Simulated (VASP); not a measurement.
# Si31Au (a cell with a defect) in VASP: further runs

Si31Au (a cell with a defect) is run at these levels: PBE; tasks: electric field gradients.

Everything below comes from runs of VASP 6.6.1. Logs are shortened: lines on timing, memory, paths and dates and some standing lists are left out, and cuts for length are marked.

### Step 1. The cell of the first run

The cell holds a defect, 32 atoms: a = 9.474 Å, b = 9.474 Å, c = 9.474 Å, α = 109.47°, β = 109.47°, γ = 109.47°.

### Step 2. Electric field gradients, PBE, collinear spin

Input file INCAR:

```
ALGO     = Normal         # electronic algorithm
EDIFF    = 1E-8           # SCF threshold, eV
ENCUT    = 400            # plane-wave cutoff, eV
GGA      = PE             # functional
GGA_COMPAT= False        
ISIF     = 2              # what is computed and relaxed
ISMEAR   = 0              # smearing method
ISPIN    = 2              # spin polarisation
LASPH    = True           # aspherical terms in the spheres
LCHARG   = False          # write CHGCAR
LEFG     = True         
LMAXMIX  = 4              # l up to which the mixer works
LORBIT   = 11             # projections on sites
LREAL    = False          # projectors in reciprocal space
LWAVE    = False          # write WAVECAR
MAGMOM   = 0.02 0.02 0.02 0.02 0.02 0.02 0.09 0.02 0.02 0.09 0.09 0.02 0.02 0.02 0.02 0.09 0.02 0.01 0.02 0.01 0.01 0.01 0.01 0.01 0.02 0.01 0.01 0.01 0.01 0.01 0.01 0.15 # initial moments
NBANDS   = 94             # bands
NELECT   = 136.0        
NELM     = 200            # most SCF steps
NUPDOWN  = 2.0            # fixed moment
PREC     = Accurate       # precision mode
SIGMA    = 0.01           # smearing width, eV
```

Input file KPOINTS:

```
Automatic mesh
0
Gamma
  1 1 1
  0.25 0.25 0.25
```

Input file POSCAR:

```
Si31Au
1.0
   -5.4697269702      5.4697269702      5.4697269702
    5.4697269702     -5.4697269702      5.4697269702
    5.4697269702      5.4697269702     -5.4697269702
Si Au
31 1
Direct
    0.0017205551      0.0017205551      0.2519676092
    0.0017205551      0.2519676092      0.0017205551
   -0.0017205551      0.5000000000      0.7502470541
   -0.0017205551      0.7502470541      0.5000000000
    0.2519676092      0.0017205551      0.0017205551
    0.2497529459      0.2497529459      0.7480323908
    0.2447778785      0.5000000000      0.5000000000
    0.2497529459      0.7480323908      0.2497529459
    0.5000000000     -0.0017205551      0.7502470541
    0.5000000000      0.2447778785      0.5000000000
    0.5000000000      0.5000000000      0.2447778785
    0.5000000000      0.7502470541     -0.0017205551
    0.7502470541     -0.0017205551      0.5000000000
    0.7480323908      0.2497529459      0.2497529459
    0.7502470541      0.5000000000     -0.0017205551
    0.7552221215      0.7552221215      0.7552221215
    0.0000000000      0.0000000000      0.5000000000
   -0.0015966947      0.2508735842      0.2508735842
    0.0000000000      0.5000000000      0.0000000000
    0.0015966947      0.7524702788      0.7524702788
    0.2508735842     -0.0015966947      0.2508735842
    0.2508735842      0.2508735842     -0.0015966947
    0.2475297212      0.5000000000      0.7491264158
    0.2475297212      0.7491264158      0.5000000000
    0.5000000000      0.0000000000      0.0000000000
    0.5000000000      0.2475297212      0.7491264158
    0.5000000000      0.7491264158      0.2475297212
    0.7524702788      0.0015966947      0.7524702788
    0.7491264158      0.2475297212      0.5000000000
    0.7491264158      0.5000000000      0.2475297212
    0.7524702788      0.7524702788      0.0015966947
    0.5000000000      0.5000000000      0.5000000000
```

Potentials or basis: VASP PAW PBE potentials, release 64 (Si, Au).

Started as:

```sh
> cat potpaw_PBE.64/Si/POTCAR potpaw_PBE.64/Au/POTCAR > POTCAR
> mpirun -np 1 vasp_std > vasp.out
```

OUTCAR:

```text
EDIFF = 1E-8
   ENCUT = 400
   GGA = PE
   ISIF = 2
   ISMEAR = 0
   ISPIN = 2
   LASPH = True
   LORBIT = 11
   LREAL = False
   NELECT = 136.0
   NELM = 200
   NUPDOWN = 2.0
   PREC = Accurate

 ion  position               nearest neighbor table
   1  0.002  0.002  0.252-  17 2.36  31 2.36  21 2.37  18 2.37
   2  0.002  0.252  0.002-  19 2.36  28 2.36  18 2.37  22 2.37
   3  0.998  0.500  0.750-  19 2.36  23 2.36  20 2.37  29 2.37
   4  0.998  0.750  0.500-  17 2.36  24 2.36  20 2.37  30 2.37
   5  0.252  0.002  0.002-  25 2.36  20 2.36  21 2.37  22 2.37
   6  0.250  0.250  0.748-  17 2.36  22 2.36  23 2.37  26 2.37
[... 24 lines left out ...]
  31  0.752  0.752  0.002-  16 2.35   1 2.36  15 2.37  12 2.37
  32  0.500  0.500  0.500-   7 2.42  10 2.42  11 2.42  16 2.42

  LATTYP: Found a body centered cubic cell.
 ALAT       =    10.9394539404

  Lattice vectors:

 A1 = (  -5.4697269702,   5.4697269702,   5.4697269702)
 A2 = (   5.4697269702,  -5.4697269702,   5.4697269702)
 A3 = (   5.4697269702,   5.4697269702,  -5.4697269702)

Analysis of symmetry for initial positions (statically):
=====================================================================
 Subroutine PRICEL returns:
 Original cell was already a primitive cell.

 Routine SETGRP: Setting up the symmetry group for a
 body centered cubic supercell.

 Subroutine GETGRP returns: Found 24 space group operations
 (whereof  6 operations were pure point group operations)
 out of a pool of 48 trial point group operations.

The static configuration has the point symmetry C_3v.
 The point group associated with its full space group is T_d .

Analysis of symmetry for dynamics (positions and initial velocities):
=====================================================================
 Subroutine PRICEL returns:
 Original cell was already a primitive cell.

 Routine SETGRP: Setting up the symmetry group for a
 body centered cubic supercell.

 Subroutine GETGRP returns: Found 24 space group operations
 (whereof  6 operations were pure point group operations)
 out of a pool of 48 trial point group operations.

The dynamic configuration has the point symmetry C_3v.
 The point group associated with its full space group is T_d .

Analysis of structural, dynamic, and magnetic symmetry:
=====================================================================
 Subroutine PRICEL returns:
 Original cell was already a primitive cell.

 Routine SETGRP: Setting up the symmetry group for a
 body centered cubic supercell.

 Subroutine GETGRP returns: Found 24 space group operations
 (whereof  6 operations were pure point group operations)
 out of a pool of 48 trial point group operations.

The overall configuration has the point symmetry C_3v.
 The point group associated with its full space group is T_d .

 Subroutine INISYM returns: Found 24 space group operations
 (whereof  6 operations are pure point group operations),
 and found     1 'primitive' translations

----------------------------------------------------------------------------------------

                                     Primitive cell

  volume of cell :     654.5713

  direct lattice vectors                    reciprocal lattice vectors
    -5.469726970  5.469726970  5.469726970     0.000000000  0.091412241  0.091412241
     5.469726970 -5.469726970  5.469726970     0.091412241  0.000000000  0.091412241
     5.469726970  5.469726970 -5.469726970     0.091412241  0.091412241  0.000000000

  length of vectors
     9.473845016  9.473845016  9.473845016     0.129276431  0.129276431  0.129276431

  position of ions in fractional coordinates (direct lattice)
     0.001720555  0.001720555  0.251967609
     0.001720555  0.251967609  0.001720555
     0.998279445  0.500000000  0.750247054
[... 151 lines left out ...]
 number of electron     135.9999990 magnetization       1.9999899

 Free energy of the ion-electron system (eV)
  ---------------------------------------------------
  ext. energy  EPLUGINS =         0.00000000
  ---------------------------------------------------
  free energy    TOTEN  =      -161.39562620 eV

  energy without entropy =     -161.38791308  energy(sigma->0) =     -161.39176964

 E-fermi :   6.2441     XC(G=0):  -9.4078

 val. band max:        6.0197033119   @ k =   0.2500   0.2500   0.2500
 cond. band min:       6.2471726401   @ k =   0.2500   0.2500   0.2500
 fundamental gap:      0.2274693282
 Fermi energy:         6.0963506420

 spin component 1

 k-point     1 :       0.2500    0.2500    0.2500
  band No.  band energies     occupation
      1      -5.4377      1.00000
      2      -5.4377      1.00000
      3      -5.4377      1.00000
      4      -5.1897      1.00000
      5      -3.5881      1.00000
      6      -3.5881      1.00000
[... 72 lines left out ...]
     79       7.3420      0.00000
     80       7.5500      0.00000
 Fermi energy:         6.2441269542

 spin component 2

 k-point     1 :       0.2500    0.2500    0.2500
  band No.  band energies     occupation
      1      -5.3973      1.00000
      2      -5.3973      1.00000
      3      -5.3973      1.00000
      4      -5.1168      1.00000
      5      -3.5427      1.00000
      6      -3.5427      1.00000
[... 72 lines left out ...]
     79       7.3927      0.00000
     80       7.5865      0.00000
 [bands above 80 left out]

------------------------ aborting loop because EDIFF is reached ----------------------------------------

  FORCE on cell =-STRESS in cart. coord.  units (eV):
  Direction    XX          YY          ZZ          XY          YZ          ZX
  --------------------------------------------------------------------------------------
  -------------------------------------------------------------------------------------
  Total       12.9812361     12.9812361     12.9812361      0.0000000      0.0000000      0.0000000
  in kB       31.7738392     31.7738392     31.7738392      0.0000000      0.0000000      0.0000000
  external PRESSURE =      31.7738392 kB  Pullay stress =       0.0000000 kB

 VOLUME and BASIS-vectors are now :
 -----------------------------------------------------------------------------
  energy-cutoff  :      400.00
  volume of cell :      654.57
      direct lattice vectors                 reciprocal lattice vectors
    -5.469726970  5.469726970  5.469726970     0.000000000  0.091412241  0.091412241
     5.469726970 -5.469726970  5.469726970     0.091412241  0.000000000  0.091412241
     5.469726970  5.469726970 -5.469726970     0.091412241  0.091412241  0.000000000

 POSITION                                       TOTAL-FORCE (eV/Angst)
 -----------------------------------------------------------------------------------
      1.37819      1.37819     -1.35937        -0.001266     -0.001266     -0.003370
      1.37819     -1.35937      1.37819        -0.001266     -0.003370     -0.001266
      1.37819      6.82910      4.09153        -0.001266      0.003370      0.001266
      1.37819      4.09153      6.82910        -0.001266      0.001266      0.003370
     -1.35937      1.37819      1.37819        -0.003370     -0.001266     -0.001266
      4.09153      4.09153     -1.35937         0.001266      0.001266     -0.003370
[... 24 lines left out ...]
      0.00873      0.00873      8.22288        -0.010498     -0.010498     -0.000656
      2.73486      2.73486      2.73486        -0.000000     -0.000000     -0.000000
 -----------------------------------------------------------------------------------
    total drift:                                0.000002      0.000002      0.000004

  FREE ENERGIE OF THE ION-ELECTRON SYSTEM (eV)
  ---------------------------------------------------
  free  energy   TOTEN  =      -161.3956261986 eV

  energy  without entropy=     -161.3879130826  energy(sigma->0) =     -161.39176964

 Electric field gradients (V/A^2)
---------------------------------------------------------------------
 ion       V_xx      V_yy      V_zz      V_xy      V_xz      V_yz
---------------------------------------------------------------------
   1       0.748     0.748    -1.496     1.271    -0.571    -0.571
   2       0.748    -1.496     0.748    -0.571     1.271    -0.571
   3       0.748    -1.495     0.748     0.571    -1.271    -0.571
   4       0.748     0.748    -1.495    -1.271     0.571    -0.571
   5      -1.496     0.748     0.748    -0.571    -0.571     1.271
   6       0.748     0.748    -1.496     1.271     0.571     0.571
[... 24 lines left out ...]
  31       1.901     1.901    -3.801    -0.693     4.045     4.045
  32       0.000    -0.000    -0.000    -0.001    -0.001    -0.001
---------------------------------------------------------------------

 Electric field gradients after diagonalization (V/A^2)
 (convention: |V_zz| > |V_xx| > |V_yy|)
----------------------------------------------------------------------
 ion       V_xx      V_yy      V_zz     asymmetry (V_yy - V_xx)/ V_zz
----------------------------------------------------------------------
   1      -1.672    -0.523     2.196       0.523
   2      -1.672    -0.523     2.196       0.523
   3      -1.672    -0.524     2.196       0.523
   4      -1.672    -0.524     2.196       0.523
   5      -1.672    -0.523     2.196       0.523
   6      -1.672    -0.523     2.196       0.523
[... 24 lines left out ...]
  31       4.947     2.594    -7.541       0.312
  32       0.001     0.001    -0.002       0.000
----------------------------------------------------------------------

           NMR quadrupolar parameters

 Cq : quadrupolar parameter    Cq=e*Q*V_zz/h
 eta: asymmetry parameters     (V_yy - V_xx)/ V_zz
 Q  : nuclear electric quadrupole moment in mb (millibarn)
----------------------------------------------------------------------
 ion       Cq(MHz)       eta       Q (mb)
----------------------------------------------------------------------
   1       0.005       0.523       1.000
   2       0.005       0.523       1.000
   3       0.005       0.523       1.000
   4       0.005       0.523       1.000
   5       0.005       0.523       1.000
   6       0.005       0.523       1.000
[... 24 lines left out ...]
  31      -0.018       0.312       1.000
  32      -0.000       0.000       1.000
----------------------------------------------------------------------

 total charge

# of ion       s       p       d       tot
------------------------------------------
    1        0.743   0.947   0.000   1.690
    2        0.743   0.947   0.000   1.690
    3        0.743   0.947   0.000   1.690
    4        0.743   0.947   0.000   1.690
    5        0.743   0.947   0.000   1.690
    6        0.743   0.947   0.000   1.690
[... 24 lines left out ...]
   31        0.744   0.943   0.000   1.686
   32        0.715   0.574   8.607   9.896
--------------------------------------------------
tot         23.782  29.819   8.607  62.209

 magnetization (x)

# of ion       s       p       d       tot
------------------------------------------
    1        0.001   0.013   0.000   0.014
    2        0.001   0.013   0.000   0.014
    3        0.001   0.013   0.000   0.014
    4        0.001   0.013   0.000   0.014
    5        0.001   0.013   0.000   0.014
    6        0.001   0.013   0.000   0.014
[... 24 lines left out ...]
   31        0.000   0.009   0.000   0.010
   32       -0.002   0.161   0.085   0.244
--------------------------------------------------
tot          0.052   0.754   0.085   0.892
```

Wall time 10 min (1 thread of Intel Xeon 8259CL, shared host); peak memory 0.78 GiB.

What came out:

```yaml
Free_energy: -161.3956 eV
Largest_force: 0.028 eV/Å
Net_moment: 2.00 μB per cell
Site_moments: Si +0.01, +0.08, +0.02 (each value once); Au +0.24 μB
Largest_electric_field_gradient_by_atom: Si +2.2, -7.5, -2.0 (each value once); Au -0.0 V/Å²
Valence_electrons_inside_the_program's_atomic_spheres: Si 1.69, 1.68, 1.70 (each value once); Au 9.90
```

Forces in eV/Å, atoms in the order of the input:
```
Si  -0.001 -0.001 -0.003
Si  -0.001 -0.003 -0.001
Si  -0.001  0.003  0.001
Si  -0.001  0.001  0.003
Si  -0.003 -0.001 -0.001
Si   0.001  0.001 -0.003
Si   0.016 -0.016 -0.016
Si   0.001 -0.003  0.001
Si   0.003 -0.001  0.001
Si  -0.016  0.016 -0.016
Si  -0.016 -0.016  0.016
Si   0.003  0.001 -0.001
Si   0.001 -0.001  0.003
Si  -0.003  0.001  0.001
Si   0.001  0.003 -0.001
Si   0.016  0.016  0.016
Si   0.000  0.000  0.000
Si  -0.001  0.010  0.010
Si   0.000  0.000  0.000
Si  -0.001 -0.010 -0.010
Si   0.010 -0.001  0.010
Si   0.010  0.010 -0.001
Si  -0.010  0.001  0.010
Si  -0.010  0.010  0.001
Si   0.000  0.000  0.000
Si   0.001 -0.010  0.010
Si   0.001  0.010 -0.010
Si  -0.010 -0.001 -0.010
Si   0.010 -0.010  0.001
Si   0.010  0.001 -0.010
Si  -0.010 -0.010 -0.001
Au   0.000  0.000  0.000
```

Electric field gradients, principal values (V/Å²):
```tsv
atom	least	middle	greatest (by size)
1 Si	-0.523	-1.672	2.196
2 Si	-0.523	-1.672	2.196
3 Si	-0.524	-1.672	2.196
4 Si	-0.524	-1.672	2.196
5 Si	-0.523	-1.672	2.196
6 Si	-0.523	-1.672	2.196
7 Si	3.763	3.763	-7.525
8 Si	-0.523	-1.672	2.196
9 Si	-0.524	-1.672	2.196
10 Si	3.763	3.763	-7.525
11 Si	3.763	3.763	-7.525
12 Si	-0.524	-1.672	2.196
13 Si	-0.524	-1.672	2.196
14 Si	-0.523	-1.672	2.196
15 Si	-0.524	-1.672	2.196
16 Si	3.763	3.763	-7.526
17 Si	0.997	0.997	-1.994
18 Si	2.594	4.947	-7.542
19 Si	0.997	0.997	-1.994
20 Si	2.594	4.947	-7.541
21 Si	2.594	4.947	-7.542
22 Si	2.594	4.947	-7.542
23 Si	2.594	4.948	-7.541
24 Si	2.594	4.948	-7.541
25 Si	0.997	0.997	-1.994
26 Si	2.594	4.948	-7.541
27 Si	2.594	4.948	-7.541
28 Si	2.594	4.947	-7.541
29 Si	2.594	4.948	-7.541
30 Si	2.594	4.948	-7.541
31 Si	2.594	4.947	-7.541
32 Au	0.001	0.001	-0.002
```

Caveat: the k points lie up to 0.81 Å⁻¹ apart, too coarse for converged energies, forces and pressures; the cell carries a net charge on a neutralising background, which shifts energy and pressure; the cell is charged against a uniform background, so pressure and absolute levels hang on convention; the moment is held away from its start; without QUAD_EFG the Cq values of the log hold for a quadrupole moment of 1 mb, not for the nuclei; spin-orbit coupling is left out, which moves the levels of the heavy elements; the total moment is fixed, so each spin has its own Fermi level and the state may be an excited one.

(Continued in part 2 of 2.)
